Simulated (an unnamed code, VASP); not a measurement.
# ZrO2 (Cubic zirconia): VASP beside the unnamed code

Aim: how closely do two programs agree when they are given the same cell, functional and k mesh? The structure shown is the end of the unnamed-code relaxation below.

Calculated with the unnamed code; plane waves, with VASP 6.6.1 beside it; LDA.

### Step 1. Starting point

The structure is tetragonal, space group I4/mmm (No. 139). The conventional cell has a = 3.519 Å, b = 3.519 Å, c = 5.048 Å, α = 90.00°, β = 90.00°, γ = 90.00°. Nearest to O lie 4 Zr at 2.17 Å. Zr has 8 O at 2.17 Å nearest. Farther neighbours and most contacts between anions are not listed.

As a file:

```cif
data_structure
_symmetry_space_group_name_H-M 'P 1'
_symmetry_Int_Tables_number 1
_cell_length_a 3.5440
_cell_length_b 3.5440
_cell_length_c 3.5187
_cell_angle_alpha 60.236
_cell_angle_beta 60.236
_cell_angle_gamma 59.528
_cell_volume 31.25
loop_
_atom_site_label
_atom_site_type_symbol
_atom_site_fract_x
_atom_site_fract_y
_atom_site_fract_z
_atom_site_occupancy
O1 O 0.25000 0.25000 0.25000 1
O2 O 0.75000 0.75000 0.75000 1
Zr3 Zr 0.00000 0.00000 0.00000 1
```

### Step 2. The unnamed code: relaxation, LDA

The unnamed code runs on its PAW soft_1 files.

This run makes the geometry at which the two programs are then compared.

input.yaml

```yaml
crystal:
  lattice:
    - [0.0, 2.4881045046, 2.5132368733]
    - [2.4881045046, 0.0, 2.5132368733]
    - [2.4881045046, 2.4881045046, 0.0]
  atoms:
    - { symbol: O, position: [0.25, 0.25, 0.25] }
    - { symbol: O, position: [0.75, 0.75, 0.75] }
    - { symbol: Zr, position: [0.0, 0.0, 0.0] }
  conventional_axes: [[-1, 1, 1], [1, -1, 1], [1, 1, -1]]
kpoints:
  mp_grid: { grid: [8, 8, 8] }
hamiltonian:
  xc: lda
  pseudopotentials: { kind: paw, paw: { folder: soft_1 }, xc_functional: pbe }
scf:
  occupations: { method: fixed }
output:
  forces: true
  stress: true
  eigenvalues: true
relax:
  adjacent_minimum: "off"
  f_tol: 0.001
  max_steps: 60
  cell: { stress_tol: 0.01, fix: [a, b, gamma] }
```

On the command line:

```sh
$ dft run input.yaml --threads 4 --pin off --max-ram 10240MiB --backend cpu --events-out ev --progress --plain --runs-dir out
```

Numbers of over 12 decimals in the logs are rounded to 6 here.

Log:

```text
Engine: dft, x86_64-unknown-linux-gnu
Pseudopotentials: kind: paw
Pseudopotential: O, paw, valence charge 6, recommended cutoff 420 eV (normal), soft_1/O.paw
Pseudopotential: Zr, paw, valence charge 12, recommended cutoff 420 eV (normal), soft_1/Zr.paw
Functional definition: SPW92
  exchange = slater_x
  correlation = pw_c
Crystal: 3 atoms, lattice volume = 31.117 Å³
Basis set: ecut = 420 eV, 609 PW (Γ)
Bands: 16, of which v1, the nominal top of the filled ones, is band 12 counted from 1 (11 counted from 0)
Symmetry: 16 space group operations
Space group: I4/mmm (ITA 139), of the structure as read, at distance tolerance 3.1e-5 Å
k-points: 59 of 512
Non-local potential: O, projectors of the file, l = 0: 2, l = 1: 2, l = 2: 1
Non-local potential: Zr, projectors of the file, l = 0: 3, l = 1: 2, l = 2: 2, l = 3: 1
PAW form: soft (Blöchl's): semilocal exchange-correlation on the pseudo side does not see the compensation charge
PAW frozen core: O, regenerated for the run's functional, and the local potential with it (the file was generated under x = pbe(κ = 0.804, μ = 0.219515), c = pbe(β = 0.066725))
PAW frozen core: Zr, regenerated for the run's functional, and the local potential with it (the file was generated under x = pbe(κ = 0.804, μ = 0.219515), c = pbe(β = 0.066725))
PAW one-centre angular grid: O, 110 points (default); XC on 64 Gauss nodes
PAW one-centre angular grid: Zr, 590 points (default); XC on 64 Gauss nodes
Initial density: superposition of atomic densities (chi_scale 0.1, normalization cell, long waves kept (reshape's long-wave potential 0.00 eV rms))
Initial wavefunctions: pseudopotential atomic-orbital guess
Functional: x = slater, c = lda
SCF iter   1: F=—  HF=-5193.758979 eV  |F-HF|=—  |Δ(HF+E_count)|=         —  Δρ=5.84e-2  dr2=9.94e-1  ethr=3.10e-3  ⟨swp⟩=4.0  Hψ=4197  notcnv=0  defer=118
preconditioner: auto → none  [insulator: Δε(μ)=3.738 eV  Ē_g=17.771 eV  n_scr=14 (ndim 8)  ℏωp=31.2 eV  f_vac=0.000  ε∞_Penn≈4.1]
SCF iter   2: F=—  HF=-5193.595693 eV  |F-HF|=—  |Δ(HF+E_count)|=   1.63e-1  Δρ=3.74e-2  dr2=2.33e-1  ethr=3.10e-3  ⟨swp⟩=2.6  Hψ=1923  notcnv=0  defer=118
SCF iter   3: F=—  HF=-5193.582330 eV  |F-HF|=—  |Δ(HF+E_count)|=   1.34e-2  Δρ=1.74e-2  dr2=1.04e-1  ethr=9.71e-4  ⟨swp⟩=2.0  Hψ=1515  notcnv=0  defer=118
SCF iter   4: F=—  HF=-5193.564801 eV  |F-HF|=—  |Δ(HF+E_count)|=   1.75e-2  Δρ=2.76e-3  dr2=1.11e-3  ethr=4.34e-4  ⟨swp⟩=2.0  Hψ=1444  notcnv=0  defer=118
SCF iter   5: F=—  HF=-5193.565245 eV  |F-HF|=—  |Δ(HF+E_count)|=   4.44e-4  Δρ=3.27e-4  dr2=1.76e-5  ethr=4.61e-6  ⟨swp⟩=2.0  Hψ=1839  notcnv=0  defer=118
SCF iter   6: F=—  HF=-5193.565248 eV  |F-HF|=—  |Δ(HF+E_count)|=   2.97e-6  Δρ=8.35e-5  dr2=2.55e-6  ethr=7.34e-8  ⟨swp⟩=2.0  Hψ=1590  notcnv=0  defer=10
SCF iter   7: F=—  HF=-5193.565247 eV  |F-HF|=—  |Δ(HF+E_count)|=   6.77e-7  Δρ=1.82e-5  dr2=1.25e-7  ethr=1.06e-8  ⟨swp⟩=3.0  Hψ=1714  notcnv=0  defer=10
SCF iter   8: F=-5193.565247 eV  HF=-5193.565247 eV  |F-HF|=1.25e-9  |Δ(HF+E_count)|=   3.45e-8  Δρ=2.05e-6  dr2=1.44e-9  ethr=4.17e-10  ⟨swp⟩=6.4  Hψ=4151  notcnv=0
SCF 1 converged in 8 iterations: F = -5193.565247 eV  dr2 = 1.44e-9
  greatest PAW one-centre occupation: 0.994 electrons in one spin orbital (limit 2), on the Zr atom at site 2 (counted from 0), in its partial waves of l = 0
relax step   1: F+E_penalty+E_count = -5193.56524711 eV  Δ(F+E_penalty+E_count) = +0.000e0 eV  max|allowed force component| = 1.052e-30 eV/Å  Δτ_max = 0.0000 Å  P = +5.668 GPa  Ω = 31.117 Å³  fix = [a, b, gamma]  reactions: a +7.247, b +7.247 GPa  (8 SCF iters, dr2 threshold 1.00e-7 eV, accepted)
[...]
relax step   4: F+E_penalty+E_count = -5193.56572796 eV  Δ(F+E_penalty+E_count) = -2.584e-6 eV  max|allowed force component| = 3.469e-18 eV/Å  Δτ_max = 0.0000 Å  P = +4.448 GPa  Ω = 31.245 Å³  energy of the carried Pulay correction = -5.191e-4 eV  fix = [a, b, gamma]  reactions: a +6.671, b +6.671 GPa  (4 SCF iters, dr2 threshold 3.73e-10 eV, accepted)
[...]
relax step   5: F+E_penalty+E_count = -5193.56626969 eV  Δ(F+E_penalty+E_count) = -5.417e-4 eV  max|allowed force component| = 4.337e-18 eV/Å  Δτ_max = 0.0000 Å  P = +4.478 GPa  Ω = 31.245 Å³  fix = [a, b, gamma]  reactions: a +6.690, b +6.690 GPa  stress off target by 5.39e-2 GPa on what of the cell is left free  SCF on the basis re-selected at this cell (its energy is not comparable with the rows above)  (6 SCF iters)
[...]
relax step   6: F+E_penalty+E_count = -5193.56625941 eV  Δ(F+E_penalty+E_count) = +1.029e-5 eV  max|allowed force component| = 1.041e-17 eV/Å  Δτ_max = 0.0000 Å  P = +4.454 GPa  Ω = 31.248 Å³  energy of the carried Pulay correction = -1.075e-5 eV  fix = [a, b, gamma]  reactions: a +6.679, b +6.679 GPa  (3 SCF iters, dr2 threshold 7.27e-9 eV, accepted)
[...]
relax step   7: F+E_penalty+E_count = -5193.56626554 eV  Δ(F+E_penalty+E_count) = -6.134e-6 eV  max|allowed force component| = 1.041e-17 eV/Å  Δτ_max = 0.0000 Å  P = +4.454 GPa  Ω = 31.248 Å³  fix = [a, b, gamma]  reactions: a +6.679, b +6.679 GPa  stress off target by 3.33e-3 GPa on what of the cell is left free  SCF on the basis re-selected at this cell (its energy is not comparable with the rows above)  (5 SCF iters)
basis re-selected at this cell: Δ(F+E_penalty+E_count) = -6.134e-6 eV, ΔP = +0.000 GPa vs the last step (what re-selecting the basis moved, of the pressure what is left beyond the Pulay correction that the steps carried, after the strain that the cell walked since its last selection, with what the two solves' SCF thresholds leave and, on support functions, any second-order correction that the steps lacked; it is no m [...]
SCF converged after 5 iterations
Free energy (F): -5193.566266 eV
Harris-Foulkes:  -5193.566266 eV  (|F-HF|=9.09e-13)
Internal energy: -5193.566266 eV  (E = F + TS)
E sigma→0 (E₀):  -5193.566266 eV
Fermi energy:    12.685978 eV
--- Per-component energies (eV) ---
  E_band       = -47.659840
  E_kinetic    = 657.891046
  E_local      = -1074.015504  (includes V_loc(G=0)·N_el)
  E_nonlocal   = 184.715493
  E_hartree    = 368.692548
  E_xc         = -297.602811
  E_vxc        = -367.726927  (∫ρ·V_xc dr)
  E_paw        = -3162.144488  (= ΣΔE_a)
  E_vpaw       = -185.910604  (= ΣTr[D̂ρ^β])
  E_aug_tail   = 0.001561  (compensation charges beyond the density's cutoff)
  E_ewald      = -1871.668353
  E_core_change = 0.564243  (= ΣΔE_core)
  E_smearing   = -0.000000  (= −TS)
  E_closure    = 0.000000  (closes the sum)
  Σ components = -5193.566266   (vs F -5193.566266, Δ=0.00e0)
--- Forces (eV/Å), atoms counted from 1 ---
  atom   1  O      0.00000000    -0.00000000     0.00000000
  atom   2  O     -0.00000000     0.00000000     0.00000000
  atom   3  Zr    -0.00000000    -0.00000000     0.00000000
  max |Σ_I F_I| component: 2.56e-30 eV/Å
--- Stress (GPa, compression-positive) ---
        6.678785      -0.000000      -0.000000
       -0.000000       6.678785      -0.000000
       -0.000000      -0.000000       0.003327
  P = ⅓ Tr σ = 4.4536 GPa (44.536 kbar)
--- Band table (eV; the first three rows and the last of 59) ---
  k-point 0: bands = [... 8 lower, 7.0439, 11.9424, 12.1310, 12.1310, 15.9404, 16.0944, 19.4056, 22.6769]
  k-point 1: bands = [... 8 lower, 7.5038, 11.6162, 11.7782, 11.8171, 16.2816, 16.4123, 19.8678, 22.0889]
  k-point 2: bands = [... 8 lower, 8.5932, 10.9304, 11.2120, 11.2795, 16.7842, 16.8451, 19.7283, 21.9387]
  k-point 58: bands = [... 8 lower, 9.3698, 11.0724, 11.0724, 12.5234, 16.4601, 17.5753, 18.8517, 20.3268]
--- Relaxed structure (5 steps of the walk, 5 accepted, 2 SCFs on fresh bases) ---
  F+E_penalty+E_count = -5193.56626554 eV   max|allowed force component| = 1.041e-17 eV/Å   (the final SCF, on the basis selected at the relaxed cell)
  cell:  # Å, volume = 31.2478 Å³
    - [0.0, 2.4881045046, 2.523782]
    - [2.4881045046, 0, 2.523782]
    - [2.4881045046, 2.4881045046, 0]
  atoms:
    - { symbol: O, position: [0.25, 0.25, 0.25] }
    - { symbol: O, position: [0.75, 0.75, 0.75] }
    - { symbol: Zr, position: [0, 0, 0] }
```

Wall time 17 s (4 threads of Intel Xeon at 2.50GHz (Skylake/Cascade Lake), shared host); peak memory 0.34 GiB.

### Step 3. VASP: single point, LDA, pair 1

The same cell, functional (in two slightly different forms) and mesh now go to VASP, with its own data sets.

Lines of VASP's logs that name or quote its potential files are left out.

INCAR

```
SYSTEM = ZrO2
PREC = Accurate
ENCUT = 600
EDIFF = 1E-06
NELM = 120
ISMEAR = 0
SIGMA = 0.01
LREAL = .FALSE.
ALGO = Normal
GGA = CA
NBANDS = 18
LASPH = .TRUE.
LORBIT = 11
LWAVE = .FALSE.
LCHARG = .FALSE.
ISIF = 2
GGA_COMPAT = .FALSE.
EFERMI = MIDGAP
KPAR = 2
```

POSCAR

```
ZrO2
1.0
    0.0000000000      2.4881045046      2.5237817341
    2.4881045046      0.0000000000      2.5237817341
    2.4881045046      2.4881045046      0.0000000000
O Zr
2 1
Direct
    0.2500000000      0.2500000000      0.2500000000
    0.7500000000      0.7500000000      0.7500000000
    0.0000000000      0.0000000000      0.0000000000
```

KPOINTS

```
Automatic mesh
0
Gamma
8 8 8
0 0 0
```

PAW data sets: O and Zr_sv (LDA family, release 64).

On the command line:

```sh
$ mpirun -np 2 vasp_std
```

Log:

```text
[banner, memory and clock lines left out]
running    2 mpi-ranks, on    1 nodes
 distrk:  each k-point on    1 cores,    2 groups
 distr:  one band on    1 cores,    1 groups

 POSCAR found type information on POSCAR O Zr
 POSCAR found :  2 types and       3 ions
 LDA part: xc-table for (Slater(with rela. corr.)+CA(PZ))
 , standard interpolation
 POSCAR, INCAR and KPOINTS ok, starting setup
 FFT: planning ... GRIDC
 FFT: planning ... GRID_SOFT
 FFT: planning ... GRID
 WAVECAR not read
 entering main loop
       N       E                     dE             d eps       ncg     rms          rms(c)
DAV:   1     0.202579953442E+03    0.20258E+03   -0.15734E+04  2124   0.154E+03
DAV:   2    -0.274235369264E+02   -0.23000E+03   -0.22437E+03  2540   0.385E+02
DAV:   3    -0.371320879503E+02   -0.97086E+01   -0.96673E+01  2880   0.765E+01
DAV:   4    -0.374475326957E+02   -0.31544E+00   -0.31519E+00  2896   0.106E+01
DAV:   5    -0.374522620673E+02   -0.47294E-02   -0.47291E-02  2754   0.129E+00    0.274E+01
DAV:   6    -0.315009259592E+02    0.59513E+01   -0.24326E+01  2206   0.414E+01    0.102E+01
DAV:   7    -0.314177843776E+02    0.83142E-01   -0.12857E+00  2870   0.833E+00    0.790E+00
DAV:   8    -0.313611144066E+02    0.56670E-01   -0.23305E-01  2194   0.452E+00    0.123E+00
DAV:   9    -0.313559113325E+02    0.52031E-02   -0.32971E-02  2442   0.136E+00    0.484E-01
DAV:  10    -0.313559254288E+02   -0.14096E-04   -0.42061E-03  2214   0.663E-01    0.250E-01
DAV:  11    -0.313558501511E+02    0.75278E-04   -0.88615E-04  2156   0.297E-01    0.789E-02
DAV:  12    -0.313558241336E+02    0.26018E-04   -0.10329E-04  2294   0.915E-02    0.869E-03
DAV:  13    -0.313558241285E+02    0.50554E-08   -0.26733E-06  2502   0.156E-02
   1 F= -.31355824E+02 E0= -.31355824E+02  d E =0.000000E+00
```

OUTCAR, selected parts (step 3):

```text
ion  position               nearest neighbor table
   1  0.250  0.250  0.250-   3 2.17   3 2.17   3 2.17   3 2.17
   2  0.750  0.750  0.750-   3 2.17   3 2.17   3 2.17   3 2.17
   3  0.000  0.000  0.000-   2 2.17   2 2.17   2 2.17   1 2.17   2 2.17   1 2.17   1 2.17   1 2.17

  LATTYP: Found a body centered tetragonal cell.
 ALAT       =     3.5187111350
 C/A-ratio  =     1.4344921406

 Subroutine GETGRP returns: Found 16 space group operations
 (whereof 16 operations were pure point group operations)

The static configuration has the point symmetry D_4h.

 Found     59 irreducible k-points:

   k-points           NKPTS =     59   k-points in BZ     NKDIM =     59   number of bands    NBANDS=     18

   dimension x,y,z NGX =    28 NGY =   28 NGZ =   28
   dimension x,y,z NGXF=    56 NGYF=   56 NGZF=   56

   ENCUT  =  600.0 eV  44.10 Ry    6.64 a.u.   7.08  7.08  7.03*2*pi/ulx,y,z

   NELECT =      24.0000    total number of electrons

 k-points in reciprocal lattice and weights: Automatic mesh
   0.00000000  0.00000000  0.00000000       0.002
   0.12500000  0.00000000  0.00000000       0.016
   0.25000000  0.00000000  0.00000000       0.016
   0.37500000 -0.00000000  0.00000000       0.016
   0.50000000  0.00000000  0.00000000       0.008
   0.12500000  0.12500000  0.00000000       0.004
   0.25000000  0.12500000  0.00000000       0.016
   0.37500000  0.12500000  0.00000000       0.016
   0.50000000  0.12500000  0.00000000       0.016
[...]
-0.37500000  0.12500000  0.50000000       0.008
  -0.25000000  0.25000000  0.50000000       0.004

 average (electrostatic) potential at core
       1 -67.0892       2 -67.0892       3 -74.7554

 E-fermi :   9.2401

 k-point     1 :       0.0000    0.0000    0.0000
  band No.  band energies     occupation
    ...
      8       1.9553      2.00000
      9       1.9752      2.00000
     10       6.8807      2.00000
     11       7.0703      2.00000
     12       7.0703      2.00000
     13      10.8571      0.00000
     14      11.0112      0.00000
     15      14.3616      0.00000
     16      17.6133      0.00000
     17      17.6195      0.00000
    ...

 k-point     2 :       0.1250    0.0000    0.0000
  band No.  band energies     occupation
    ...
      8       2.1280      2.00000
      9       2.4363      2.00000
     10       6.5550      2.00000
     11       6.7168      2.00000
     12       6.7543      2.00000
     13      11.2018      0.00000
     14      11.3325      0.00000
     15      14.8199      0.00000
     16      17.0241      0.00000
     17      17.3534      0.00000
    ...

 k-point     3 :       0.2500    0.0000    0.0000
  band No.  band energies     occupation
    ...
      8       2.5249      2.00000
      9       3.5277      2.00000
     10       5.8745      2.00000
     11       6.1479      2.00000
     12       6.2152      2.00000
     13      11.7092      0.00000
     14      11.7701      0.00000
     15      14.6606      0.00000
     16      16.8717      0.00000
     17      16.8805      0.00000
    ...

  Total        1.4197645      1.4197645      0.1189876      0.0000000     -0.0000000      0.0000000
  in kB       72.7960609     72.7960609      6.1008888      0.0000000     -0.0000000      0.0000000
  external PRESSURE =      50.5643369 kB  Pullay stress =       0.0000000 kB

  energy-cutoff  :      600.00
  volume of cell :       31.25
      direct lattice vectors                 reciprocal lattice vectors
     0.000000000  2.488104505  2.523781734    -0.200956189  0.200956189  0.198115389
     2.488104505  0.000000000  2.523781734     0.200956189 -0.200956189  0.198115389
     2.488104505  2.488104505  0.000000000     0.200956189  0.200956189 -0.198115389

 POSITION                                       TOTAL-FORCE (eV/Angst)
 -----------------------------------------------------------------------------------
      1.24405      1.24405      1.26189        -0.000000     -0.000000     -0.000000
      3.73216      3.73216      3.78567         0.000000      0.000000      0.000000
      0.00000      0.00000      0.00000        -0.000000      0.000000      0.000000
 -----------------------------------------------------------------------------------
    total drift:                                0.000000      0.000000      0.000000

  FREE ENERGIE OF THE ION-ELECTRON SYSTEM (eV)
  ---------------------------------------------------
  free  energy   TOTEN  =       -31.3558241285 eV

  energy  without entropy=      -31.3558241285  energy(sigma->0) =      -31.35582413

 total charge
# of ion       s       p       d       tot
------------------------------------------
    1        1.552   3.551   0.000   5.103
    2        1.552   3.551   0.000   5.103
    3        2.182   6.070   1.399   9.652
--------------------------------------------------
tot          5.287  13.172   1.399  19.858

[... 3 further parts left out ...]
```

The run ends at a pressure of 5.06 GPa.

### Step 4. Comparison

Known differences besides the potentials themselves: the two LDA forms differ slightly; fixed occupations in the unnamed code, narrow Gaussian smearing in VASP; the cutoff is 420 eV in the unnamed code and 600 eV in VASP; VASP's log shows a relativistic correction to its local exchange, the unnamed code's none; the unnamed code's pressure holds a Pulay correction, VASP's none. Total energies have different zeros and are not compared.

The two programs side by side:

| quantity | unnamed code | VASP | difference |
| --- | --- | --- | --- |
| pressure (GPa) | 4.45 | 5.06 | -0.60 |
| gap on the k mesh (eV) | 3.254 | 3.234 | +0.020 |

A gap on the mesh is an upper bound, since the band edges may lie between its points.

### Step 5. The unnamed code: relaxation, LDA

This run makes the geometry at which the two programs are then compared. The cell compared in this pair holds 32.26 Å³, against 31.25 Å³ for the pair before.

The structure compared here is the end of the unnamed-code relaxation.

Changes to input.yaml since step 2:

```diff
@@ -2,5 +2,5 @@
   lattice:
-    - [0.0, 2.4881045046, 2.5132368733]
-    - [2.4881045046, 0.0, 2.5132368733]
-    - [2.4881045046, 2.4881045046, 0.0]
+    - [0.0, 2.538369242, 2.5132368733]
+    - [2.538369242, 0.0, 2.5132368733]
+    - [2.538369242, 2.538369242, 0.0]
   atoms:
```

On the command line:

```sh
$ dft run input.yaml --threads 4 --pin off --max-ram 10240MiB --backend cpu --events-out ev --progress --plain --runs-dir out
```

Log:

```text
[...]
Crystal: 3 atoms, lattice volume = 32.387 Å³
Basis set: ecut = 420 eV, 609 PW (Γ)
Bands: 16, of which v1, the nominal top of the filled ones, is band 12 counted from 1 (11 counted from 0)
Symmetry: 16 space group operations
[...]
k-points: 59 of 512
[...]
k-point 58: bands = [... 8 lower, 8.8801, 10.4987, 10.4987, 12.1981, 15.8419, 16.8665, 18.2852, 19.6201]
--- Relaxed structure (5 steps of the walk, 5 accepted, 2 SCFs on fresh bases) ---
[...]
cell:  # Å, volume = 32.2590 Å³
    - [0.0, 2.538369242, 2.503289]
    - [2.538369242, 0, 2.503289]
    - [2.538369242, 2.538369242, 0]
  atoms:
    - { symbol: O, position: [0.25, 0.25, 0.25] }
    - { symbol: O, position: [0.75, 0.75, 0.75] }
    - { symbol: Zr, position: [0, 0, 0] }
[key lines of the parts left out:]
SCF converged after 6 iterations
Free energy (F): -5193.566668 eV
Fermi energy:    12.198124 eV
P = ⅓ Tr σ = -4.1610 GPa (-41.610 kbar)
```

The job ended after 16 s (4 threads of Intel Xeon at 2.50GHz (Skylake/Cascade Lake), shared host; peak memory 0.35 GiB).

[end of part 1 of 2]

[Lines on the potential files, build, host, timing and source positions are cut from VASP's logs without a mark.]

[Logs are printed without paths, hosts, clocks, repeated set-up lines and the standing remarks that a program may print on its own settings, such as how far it seeks lower states.]

[Hosts, paths, dates, database ids (printed as entryN), source tags and the programs' standing remarks are cut or masked in the printed files.]

[VASP runs that did not converge can be left out without a line of their own.]
